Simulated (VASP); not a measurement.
# RbAsO3 (Pm-3m) in VASP: notebook, part 2 of 2

VASP 6.6.1.

### Step 4. Single point, PBEsol

This run uses another cell than the first one, of 11.90 Å³/atom.

INCAR reads:

```
PREC = Accurate
ENCUT = 600
EDIFF = 1E-6
ISMEAR = -1
SIGMA = 0.1
LREAL = False
LASPH = True
NELM = 120
ALGO = Normal
ISIF = 2
LWAVE = False
LCHARG = False
GGA = PS
NBANDS = 24
GGA_COMPAT = False
```

KPOINTS reads:

```
Automatic mesh
0
Gamma
  4 4 4
```

POSCAR reads:

```
RbAsO3
1.0
    3.9040830115      0.0000000000      0.0000000000
    0.0000000000      3.9040830115      0.0000000000
    0.0000000000      0.0000000000      3.9040830115
Rb As O
1 1 3
Direct
    0.0000000000      0.0000000000      0.0000000000
    0.5000000000      0.5000000000      0.5000000000
    0.5000000000      0.5000000000      0.0000000000
    0.5000000000      0.0000000000      0.5000000000
    0.0000000000      0.5000000000      0.5000000000
```

Potentials or basis: VASP PAW PBE potentials, release 64 (Rb_sv, As, O).

Launch:

```sh
> cat potpaw_PBE.64/Rb_sv/POTCAR potpaw_PBE.64/As/POTCAR potpaw_PBE.64/O/POTCAR > POTCAR
> mpirun -np 1 vasp_std > vasp.out
```

OUTCAR:

```text
PREC = Accurate
   ENCUT = 600
   EDIFF = 1E-6
   ISMEAR = -1
   LREAL = False
   LASPH = True
   NELM = 120
   ISIF = 2
   GGA = PS

 ion  position               nearest neighbor table
   1  0.000  0.000  0.000-   3 2.76   4 2.76   5 2.76   4 2.76   5 2.76   3 2.76   5 2.76   5 2.76
                             3 2.76   4 2.76   4 2.76   3 2.76   2 3.38   2 3.38   2 3.38   2 3.38
   2  0.500  0.500  0.500-   3 1.95   4 1.95   5 1.95   3 1.95   4 1.95   5 1.95   1 3.38   1 3.38
                             1 3.38   1 3.38   1 3.38   1 3.38   1 3.38   1 3.38
   3  0.500  0.500  0.000-   2 1.95   2 1.95   1 2.76   1 2.76   1 2.76   1 2.76
   4  0.500  0.000  0.500-   2 1.95   2 1.95   1 2.76   1 2.76   1 2.76   1 2.76
   5  0.000  0.500  0.500-   2 1.95   2 1.95   1 2.76   1 2.76   1 2.76   1 2.76

  LATTYP: Found a simple cubic cell.
 ALAT       =     3.9040830115

  Lattice vectors:

 A1 = (   3.9040830115,   0.0000000000,   0.0000000000)
 A2 = (   0.0000000000,   3.9040830115,   0.0000000000)
 A3 = (   0.0000000000,   0.0000000000,   3.9040830115)

Analysis of symmetry for initial positions (statically):
=====================================================================
[... 166 lines left out ...]
 cond. band min:       2.7527201392   @ k =   0.5000   0.5000   0.2500
 fundamental gap:      0.0244735858
 Fermi energy:         2.7282800972

 k-point     1 :       0.0000    0.0000    0.0000
  band No.  band energies     occupation
      1     -20.4874      2.00000
      2     -16.5150      2.00000
      3     -13.5436      2.00000
      4     -13.5436      2.00000
      5      -5.4874      2.00000
      6      -5.4874      2.00000
[... 259 lines left out ...]
     23      14.2450      0.00000
     24      15.9079      0.00000

------------------------ aborting loop because EDIFF is reached ----------------------------------------

  FORCE on cell =-STRESS in cart. coord.  units (eV):
  Direction    XX          YY          ZZ          XY          YZ          ZX
  --------------------------------------------------------------------------------------
  -------------------------------------------------------------------------------------
  Total       -1.1103622     -1.1103622     -1.1103622     -0.0000000     -0.0000000     -0.0000000
  in kB      -29.8963478    -29.8963478    -29.8963478     -0.0000000     -0.0000000     -0.0000000
  external PRESSURE =     -29.8963478 kB  Pullay stress =       0.0000000 kB

 VOLUME and BASIS-vectors are now :
 -----------------------------------------------------------------------------
  energy-cutoff  :      600.00
  volume of cell :       59.51
      direct lattice vectors                 reciprocal lattice vectors
     3.904083012  0.000000000  0.000000000     0.256142095  0.000000000  0.000000000
     0.000000000  3.904083012  0.000000000     0.000000000  0.256142095  0.000000000
     0.000000000  0.000000000  3.904083012     0.000000000  0.000000000  0.256142095

 POSITION                                       TOTAL-FORCE (eV/Angst)
 -----------------------------------------------------------------------------------
      0.00000      0.00000      0.00000         0.000000      0.000000      0.000000
      1.95204      1.95204      1.95204         0.000000      0.000000      0.000000
      1.95204      1.95204      0.00000         0.000000      0.000000      0.000000
      1.95204      0.00000      1.95204         0.000000      0.000000      0.000000
      0.00000      1.95204      1.95204         0.000000      0.000000      0.000000
 -----------------------------------------------------------------------------------
    total drift:                                0.000000     -0.000000     -0.000000

  FREE ENERGIE OF THE ION-ELECTRON SYSTEM (eV)
  ---------------------------------------------------
  free  energy   TOTEN  =       -27.1274875655 eV

  energy  without entropy=      -27.0773649201  energy(sigma->0) =      -27.10242624
```

stdout:

```text
POSCAR found type information on POSCAR RbAsO
 POSCAR found :  3 types and       5 ions
 scaLAPACK will be used
 -----------------------------------------------------------------------------
|                                                                             |
|                                                                             |
|     You enforced a specific xc type in the INCAR file but a different       |
|     I HOPE YOU KNOW WHAT YOU ARE DOING!                                     |
|                                                                             |
 -----------------------------------------------------------------------------

 LDA part: xc-table for (Slater+PW92), standard interpolation
 POSCAR, INCAR and KPOINTS ok, starting setup
 FFT: planning ... GRIDC
 FFT: planning ... GRID_SOFT
 FFT: planning ... GRID
 WAVECAR not read
 entering main loop
```

Wall time 21 s (1 thread of Intel Xeon 8259CL, shared host); peak memory 0.18 GiB.

What came out:

```yaml
Free_energy: -27.1275 eV
Pressure: -3.0 GPa
Band_gap_on_the_k_mesh: zero (bands 16 and 17 overlap by 0.51 eV)
```

Caveat: the k points lie up to 0.40 Å⁻¹ apart, too coarse for converged energies and pressures of a metal; the PAW data sets were made with another functional, which shifts forces and pressure a little.

### Step 5. Single point, PBEsol

This run uses another cell than the first one, of 12.23 Å³/atom.

INCAR reads:

```
ALGO = Normal ; EDIFF = 1E-6
ENCUT = 600 ; GGA = PS
GGA_COMPAT = F ; ISIF = 2
ISMEAR = -1 ; LASPH = T
LCHARG = F ; LREAL = F
LWAVE = F ; NBANDS = 24
NELM = 120 ; PREC = Accurate
SIGMA = 0.1
```

KPOINTS reads:

```
k-points
0
Gamma
  4 4 4
```

Edit POSCAR of step 4 so:

```diff
@@ -2,5 +2,5 @@
 1.0
-    3.9040830115      0.0000000000      0.0000000000
-    0.0000000000      3.9040830115      0.0000000000
-    0.0000000000      0.0000000000      3.9040830115
+    3.9394160000      0.0000000000      0.0000000000
+    0.0000000000      3.9394160000      0.0000000000
+    0.0000000000      0.0000000000      3.9394160000
 Rb As O
```

Launch:

```sh
> cat potpaw_PBE.64/Rb_sv/POTCAR potpaw_PBE.64/As/POTCAR potpaw_PBE.64/O/POTCAR > POTCAR
> mpirun -np 1 vasp_std > vasp.out
```

It took 23 s on 1 thread of Intel Xeon 8259CL, shared host; peak memory 0.18 GiB.

Results (log left out):

* Free energy: -27.0872 eV
* Pressure: -5.6 GPa
* Band gap on the k mesh: zero (bands 16 and 17 overlap by 0.52 eV)

Levels at points of the mesh, in eV from the Fermi level:
```tsv
k point	band 12	band 13	band 14	band 15	band 16	band 17	band 18	band 19	band 20	band 21
(0.00, 0.00, 0.00)	-0.99	-0.99	-0.99	-0.44	-0.44	-0.44	8.18	8.18	8.84	9.74
(0.50, 0.00, 0.00)	-1.51	-1.16	-1.16	-1.10	-1.10	1.32	6.34	9.90	9.90	9.93
(0.50, 0.50, 0.00)	-1.81	-1.81	-1.21	-1.21	0.03	3.56	5.28	5.28	9.25	10.95
(0.50, 0.50, 0.50)	-1.67	-1.67	0.07	0.07	0.07	3.95	3.95	3.95	5.63	11.43
```

Caveat: the k points lie up to 0.40 Å⁻¹ apart, too coarse for converged energies and pressures of a metal; the PAW data sets were made with another functional, which shifts forces and pressure a little.

### Step 6. The runs side by side

```csv
cell,gap on the mesh (eV),pressure (GPa)
"a = 3.831 Å, 5 atoms",none,4.3
"a = 3.868 Å, 5 atoms",none,0.3
"a = 3.904 Å, 5 atoms",none,-3.0
"a = 3.939 Å, 5 atoms",none,-5.6
```

Alike in all rows: task single point; level PBEsol; potentials or basis VASP PAW PBE potentials, release 64 (Rb_sv, As, O); no spin polarisation; k mesh 4 × 4 × 4; cutoff (eV) 600; smearing fermi-dirac 0.1 eV.

Caveats: all runs use coarse meshes; the PAW data sets were made with another functional, which shifts forces and pressure a little.

Absolute energies hang on the potentials; compare differences alone.
